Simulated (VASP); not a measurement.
# Ba3Ca (Pm-3m) in VASP: single point with r2SCAN

Aim: the single point of Ba3Ca with r2SCAN.

All numbers are computed with VASP 6.6.1; they aren't measurements. Logs are shortened: lines on timing, memory, paths and dates and some standing lists are left out, and cuts for length are marked.

## Step 1: The cell of the first run

It takes space group Pm-3m (No. 221, cubic). Conventional cell: a = 6.255 Å, b = 6.255 Å, c = 6.255 Å, α = 90.00°, β = 90.00°, γ = 90.00°. Ba (site symmetry 4/mmm) has 8 Ba at 4.42 Å and 4 Ca at 4.42 Å within 5.8 Å. Ca (site symmetry m-3m) has 12 Ba at 4.42 Å within 5.8 Å.

## Step 2: Single point, r2SCAN

Input file POSCAR:

```
Ba3Ca
1.0
    6.2549312300      0.0000000000      0.0000000000
    0.0000000000      6.2549312300      0.0000000000
    0.0000000000      0.0000000000      6.2549312300
Ba Ca
3 1
Direct
    0.0000000000      0.5000000000      0.5000000000
    0.5000000000      0.0000000000      0.5000000000
    0.5000000000      0.5000000000      0.0000000000
    0.0000000000      0.0000000000      0.0000000000
```

Input file INCAR.step1:

```
SYSTEM = Ba3Ca
  ALGO = Normal
  EDIFF = 1E-5
  ENCUT = 550
  GGA = PE
  GGA_COMPAT = .FALSE.
  ISMEAR = 0
  LASPH = .TRUE.
  LCHARG = .FALSE.
  LREAL = .FALSE.
  LWAVE = .TRUE.
  NBANDS = 28
  NELM = 120
  PREC = Accurate
  SIGMA = 0.15
```

Input file INCAR.step2:

```
SYSTEM = Ba3Ca
  ALGO = Normal
  EDIFF = 1E-6
  ENCUT = 550
  GGA_COMPAT = .FALSE.
  ISIF = 2
  ISMEAR = 0
  ISTART = 1
  LASPH = .TRUE.
  LCHARG = .TRUE.
  LELF = .TRUE.
  LMIXTAU = .TRUE.
  LREAL = .FALSE.
  LVHAR = .TRUE.
  LWAVE = .FALSE.
  METAGGA = R2SCAN
  NBANDS = 28
  NELM = 120
  PREC = Accurate
  SIGMA = 0.15
```

Input file KPOINTS:

```
k-points
0
G
  4 4 4
  0 0 0
```

Potentials or basis: VASP PAW PBE potentials, release 64 (Ba_sv, Ca_sv).

Launch:

```console
$ cat potpaw_PBE.64/Ba_sv/POTCAR potpaw_PBE.64/Ca_sv/POTCAR > POTCAR
$ cp INCAR.step1 INCAR
$ mpirun -np 1 vasp_std > vasp.out
$ cp INCAR.step2 INCAR
$ mpirun -np 1 vasp_std > vasp.out
```

OUTCAR:

```text
SYSTEM = Ba3Ca
   EDIFF = 1E-6
   ENCUT = 550
   ISIF = 2
   ISMEAR = 0
   ISTART = 1
   LASPH = .TRUE.
   LREAL = .FALSE.
   METAGGA = R2SCAN
   NELM = 120
   PREC = Accurate

 ion  position               nearest neighbor table
   1  0.000  0.500  0.500-   2 4.42   3 4.42   3 4.42   2 4.42   2 4.42   3 4.42   3 4.42   2 4.42

   2  0.500  0.000  0.500-   1 4.42   3 4.42   3 4.42   1 4.42   3 4.42   3 4.42   1 4.42   1 4.42

   3  0.500  0.500  0.000-   1 4.42   2 4.42   1 4.42   2 4.42   2 4.42   2 4.42   1 4.42   1 4.42

   4  0.000  0.000  0.000-

  LATTYP: Found a simple cubic cell.
 ALAT       =     6.2549312300

  Lattice vectors:

 A1 = (   6.2549312300,   0.0000000000,   0.0000000000)
 A2 = (   0.0000000000,   6.2549312300,   0.0000000000)
 A3 = (   0.0000000000,   0.0000000000,   6.2549312300)

Analysis of symmetry for initial positions (statically):
=====================================================================
 Subroutine PRICEL returns:
 Original cell was already a primitive cell.

 Routine SETGRP: Setting up the symmetry group for a
 simple cubic supercell.

 Subroutine GETGRP returns: Found 48 space group operations
 (whereof 48 operations were pure point group operations)
 out of a pool of 48 trial point group operations.

The static configuration has the point symmetry O_h .

Analysis of symmetry for dynamics (positions and initial velocities):
=====================================================================
 Subroutine PRICEL returns:
 Original cell was already a primitive cell.

 Routine SETGRP: Setting up the symmetry group for a
 simple cubic supercell.

 Subroutine GETGRP returns: Found 48 space group operations
 (whereof 48 operations were pure point group operations)
 out of a pool of 48 trial point group operations.

The dynamic configuration has the point symmetry O_h .

 Subroutine INISYM returns: Found 48 space group operations
 (whereof 48 operations are pure point group operations),
 and found     1 'primitive' translations

----------------------------------------------------------------------------------------

                                     Primitive cell

  volume of cell :     244.7190

  direct lattice vectors                    reciprocal lattice vectors
     6.254931230  0.000000000  0.000000000     0.159873860  0.000000000  0.000000000
     0.000000000  6.254931230  0.000000000     0.000000000  0.159873860  0.000000000
     0.000000000  0.000000000  6.254931230     0.000000000  0.000000000  0.159873860

  length of vectors
     6.254931230  6.254931230  6.254931230     0.159873860  0.159873860  0.159873860

  position of ions in fractional coordinates (direct lattice)
     0.000000000  0.500000000  0.500000000
     0.500000000  0.000000000  0.500000000
     0.500000000  0.500000000  0.000000000
     0.000000000  0.000000000  0.000000000

  ion indices of the primitive-cell ions
   primitive index   ion index
                 1           1
                 2           2
                 3           3
                 4           4

----------------------------------------------------------------------------------------

 KPOINTS: k-points

Automatic generation of k-mesh.
 Grid dimensions read from file:
 generate k-points for:    4    4    4

 Generating k-lattice:

  Cartesian coordinates                     Fractional coordinates (reciprocal lattice)
     0.039968465  0.000000000  0.000000000     0.250000000  0.000000000  0.000000000
     0.000000000  0.039968465  0.000000000     0.000000000  0.250000000  0.000000000
     0.000000000  0.000000000  0.039968465     0.000000000  0.000000000  0.250000000

  Length of vectors
     0.039968465  0.039968465  0.039968465

  Shift w.r.t. Gamma in fractional coordinates (k-lattice)
     0.000000000  0.000000000  0.000000000

 Subroutine IBZKPT returns following result:
 ===========================================

 Found     10 irreducible k-points:

 Following reciprocal coordinates:
            Coordinates               Weight
  0.000000  0.000000  0.000000      1.000000
  0.250000  0.000000  0.000000      6.000000
  0.500000  0.000000  0.000000      3.000000
  0.250000  0.250000  0.000000     12.000000
  0.500000  0.250000  0.000000     12.000000
  0.500000  0.500000  0.000000      3.000000
  0.250000  0.250000  0.250000      8.000000
  0.500000  0.250000  0.250000     12.000000
  0.500000  0.500000  0.250000      6.000000
  0.500000  0.500000  0.500000      1.000000
   k-points           NKPTS =     10   k-points in BZ     NKDIM =     10   number of bands    NBANDS=     28
   number of dos      NEDOS =    301   number of ions     NIONS =      4
   total plane-waves  NPLWV = 110592
   dimension x,y,z NGX =    48 NGY =   48 NGZ =   48
   dimension x,y,z NGXF=    96 NGYF=   96 NGZF=   96
   ions per type =               3   1
   NGX,Y,Z   is equivalent  to a cutoff of  12.76, 12.76, 12.76 a.u.
   NGXF,Y,Z  is equivalent  to a cutoff of  25.52, 25.52, 25.52 a.u.
 SYSTEM =  Ba3Ca
   PREC   = accura    normal or accurate (medium, high low for compatibility)
   ISTART =      1    job   : 0-new  1-cont  2-samecut
   ICHARG =      0    charge: 1-file 2-atom 10-const
   ISPIN  =      1    spin polarized calculation?
   LNONCOLLINEAR =      F non collinear calculations
   LSORBIT =      F    spin-orbit coupling
   LASPH  =      T    aspherical Exc in radial PAW
   ENCUT  =  550.0 eV  40.42 Ry    6.36 a.u.  11.96 11.96 11.96*2*pi/ulx,y,z
   NELM   =    120;   NELMIN=  2; NELMDL=  0     # of ELM steps
   EDIFF  = 0.1E-05   stopping-criterion for ELM
   LREAL  =      F    real-space projection
   EDIFFG = 0.1E-04   stopping-criterion for IOM
   NSW    =      0    number of steps for IOM
   IBRION =     -1    ionic relax: 0-MD 1-quasi-New 2-CG
   NFREE  =      0    steps in history (QN), initial steepest desc. (CG)
   ISIF   =      2    stress and relaxation
   ISYM   =      2    0-nonsym 1-usesym 2-fastsym
   POTIM  = 0.5000    time-step for ionic-motion
   TEBEG  =    0.0;   TEEND  =   0.0 temperature during run
   PSTRESS=    0.0 pullay stress
   NELECT =      40.0000    total number of electrons
   NUPDOWN=      -1.0000    fix difference up-down
   EMIN   =  10.00;   EMAX   =-10.00  energy-range for DOS
   EFERMI =   0.00;   METHOD = LEGACY
   ISMEAR =     0;   SIGMA  =   0.15  broadening in eV -4-tet -1-fermi 0-gaus
   EFERMI_NEDOS =   21; number of points for ismear=-14 and -15
   IALGO  =     38    algorithm
   IMIX   =      4    mixing-type and parameters
     AMIX     =   0.40;   BMIX     =  1.00
     AMIX_MAG =   1.60;   BMIX_MAG =  1.00
  volume/ion in A,a.u.               =      61.18       412.86
  Fermi-wavevector in a.u.,A,eV,Ry     =   0.895102  1.691497 10.901079  0.801207
  Thomas-Fermi vector in A             =   2.017391
   LORBIT       =      0    0 simple, 1 ext, 2 COOP (PROOUT), +10 PAW based schemes
   METAGGA = R2SCAN    functional components
   LHFCALC =     F    Hartree Fock is set to
   AEXX    =    0.0000 exact exchange contribution
   IVDW    =     0    specifies the selected vdW correction
   LEPSILON=     F    determine dielectric tensor
   LRPA    =     F    only Hartree local field effects (RPA)
 non-spin polarized calculation
 Gauss-broadening in eV      SIGMA  =   0.15
  energy-cutoff  :      550.00
  volume of cell :      244.72
 maximum number of plane-waves:      7208
 NGX is ok and might be reduce to    48
   NGX = 23   NGY = 23   NGZ = 23

 number of electron      40.0000009 magnetization

 Free energy of the ion-electron system (eV)
  ---------------------------------------------------
  ext. energy  EPLUGINS =         0.00000000
  ---------------------------------------------------
  free energy    TOTEN  =       -86.18743032 eV

  energy without entropy =      -86.12076154  energy(sigma->0) =      -86.15409593

 E-fermi :   1.6710     XC(G=0):  -7.7136

 val. band max:        1.6309256713   @ k =   0.2500   0.2500   0.2500
 cond. band min:       1.6983018075   @ k =   0.5000   0.2500   0.2500
 fundamental gap:      0.0673761362
 Fermi energy:         1.6710093467

 k-point     1 :       0.0000    0.0000    0.0000
  band No.  band energies     occupation
      1     -42.7587      2.00000
      2     -28.3631      2.00000
      3     -28.3150      2.00000
      4     -28.3150      2.00000
      5     -22.8370      2.00000
      6     -22.8370      2.00000
[... 20 lines left out ...]
     27       3.7296      0.00000
     28       3.7296      0.00000

 k-point     2 :       0.2500    0.0000    0.0000
  band No.  band energies     occupation
      1     -42.7587      2.00000
      2     -28.3570      2.00000
      3     -28.3211      2.00000
      4     -28.3150      2.00000
      5     -22.8370      2.00000
      6     -22.8370      2.00000
[... 20 lines left out ...]
     27       3.2959      0.00000
     28       3.9166      0.00000

 k-point     3 :       0.5000    0.0000    0.0000
  band No.  band energies     occupation
      1     -42.7587      2.00000
      2     -28.3471      2.00000
      3     -28.3310      2.00000
      4     -28.3149      2.00000
      5     -22.8371      2.00000
      6     -22.8370      2.00000
[... 20 lines left out ...]
     27       3.5307      0.00000
     28       3.5535      0.00000

 k-point     4 :       0.2500    0.2500    0.0000
  band No.  band energies     occupation
      1     -42.7587      2.00000
      2     -28.3516      2.00000
      3     -28.3230      2.00000
      4     -28.3185      2.00000
      5     -22.8371      2.00000
      6     -22.8370      2.00000
[... 20 lines left out ...]
     27       3.1630      0.00000
     28       3.8023      0.00000

 k-point     5 :       0.5000    0.2500    0.0000
  band No.  band energies     occupation
      1     -42.7587      2.00000
      2     -28.3423      2.00000
      3     -28.3310      2.00000
      4     -28.3196      2.00000
      5     -22.8371      2.00000
      6     -22.8371      2.00000
[... 20 lines left out ...]
     27       3.2264      0.00000
     28       3.3072      0.00000

 k-point     6 :       0.5000    0.5000    0.0000
  band No.  band energies     occupation
      1     -42.7587      2.00000
      2     -28.3309      2.00000
      3     -28.3309      2.00000
      4     -28.3309      2.00000
      5     -22.8372      2.00000
      6     -22.8372      2.00000
[... 20 lines left out ...]
     27       2.7606      0.00000
     28       2.9418      0.00000

 k-point     7 :       0.2500    0.2500    0.2500
  band No.  band energies     occupation
      1     -42.7587      2.00000
      2     -28.3470      2.00000
      3     -28.3229      2.00000
      4     -28.3229      2.00000
      5     -22.8371      2.00000
      6     -22.8371      2.00000
[... 20 lines left out ...]
     27       3.0719      0.00000
     28       3.8681      0.00000

 k-point     8 :       0.5000    0.2500    0.2500
  band No.  band energies     occupation
      1     -42.7587      2.00000
      2     -28.3389      2.00000
      3     -28.3309      2.00000
      4     -28.3229      2.00000
      5     -22.8372      2.00000
      6     -22.8371      2.00000
[... 20 lines left out ...]
     27       3.3867      0.00000
     28       3.4055      0.00000

 k-point     9 :       0.5000    0.5000    0.2500
  band No.  band energies     occupation
      1     -42.7587      2.00000
      2     -28.3308      2.00000
      3     -28.3308      2.00000
      4     -28.3308      2.00000
      5     -22.8372      2.00000
      6     -22.8372      2.00000
[... 20 lines left out ...]
     27       3.2981      0.00000
     28       3.3109      0.00000

 k-point    10 :       0.5000    0.5000    0.5000
  band No.  band energies     occupation
      1     -42.7587      2.00000
      2     -28.3308      2.00000
      3     -28.3308      2.00000
      4     -28.3308      2.00000
      5     -22.8372      2.00000
      6     -22.8372      2.00000
[... 20 lines left out ...]
     27       3.5167      0.00000
     28       3.5405      0.00000

------------------------ aborting loop because EDIFF is reached ----------------------------------------

  FORCE on cell =-STRESS in cart. coord.  units (eV):
  Direction    XX          YY          ZZ          XY          YZ          ZX
  --------------------------------------------------------------------------------------
  -------------------------------------------------------------------------------------
  Total       -0.1207912     -0.1207912     -0.1207912     -0.0000000      0.0000000     -0.0000000
  in kB       -0.7908210     -0.7908210     -0.7908210     -0.0000000      0.0000000     -0.0000000
  external PRESSURE =      -0.7908210 kB  Pullay stress =       0.0000000 kB

 VOLUME and BASIS-vectors are now :
 -----------------------------------------------------------------------------
  energy-cutoff  :      550.00
  volume of cell :      244.72
      direct lattice vectors                 reciprocal lattice vectors
     6.254931230  0.000000000  0.000000000     0.159873860  0.000000000  0.000000000
     0.000000000  6.254931230  0.000000000     0.000000000  0.159873860  0.000000000
     0.000000000  0.000000000  6.254931230     0.000000000  0.000000000  0.159873860

 POSITION                                       TOTAL-FORCE (eV/Angst)
 -----------------------------------------------------------------------------------
      0.00000      3.12747      3.12747         0.000000      0.000000      0.000000
      3.12747      0.00000      3.12747         0.000000      0.000000      0.000000
      3.12747      3.12747      0.00000         0.000000      0.000000      0.000000
      0.00000      0.00000      0.00000         0.000000      0.000000      0.000000
 -----------------------------------------------------------------------------------
    total drift:                                0.000000     -0.000000     -0.000000

  FREE ENERGIE OF THE ION-ELECTRON SYSTEM (eV)
  ---------------------------------------------------
  free  energy   TOTEN  =       -86.1874303159 eV

  energy  without entropy=      -86.1207615421  energy(sigma->0) =      -86.15409593
```

It took 4.3 min on 1 thread of Intel Xeon (Emerald Rapids), shared host; peak memory 0.4 GiB.

What came out:

| Quantity | Value |
| --- | --- |
| Free energy | -86.1874 eV |
| Pressure | -0.1 GPa |
| Band gap on the k mesh | zero (bands 20 and 21 overlap by 0.27 eV) |

Caveat: the PAW data sets were made with another functional, which shifts forces and pressure a little; spin-orbit coupling is left out, which moves the levels of the heavy elements.

The gap in the log of VASP goes by the Fermi energy; the results here count the filled bands.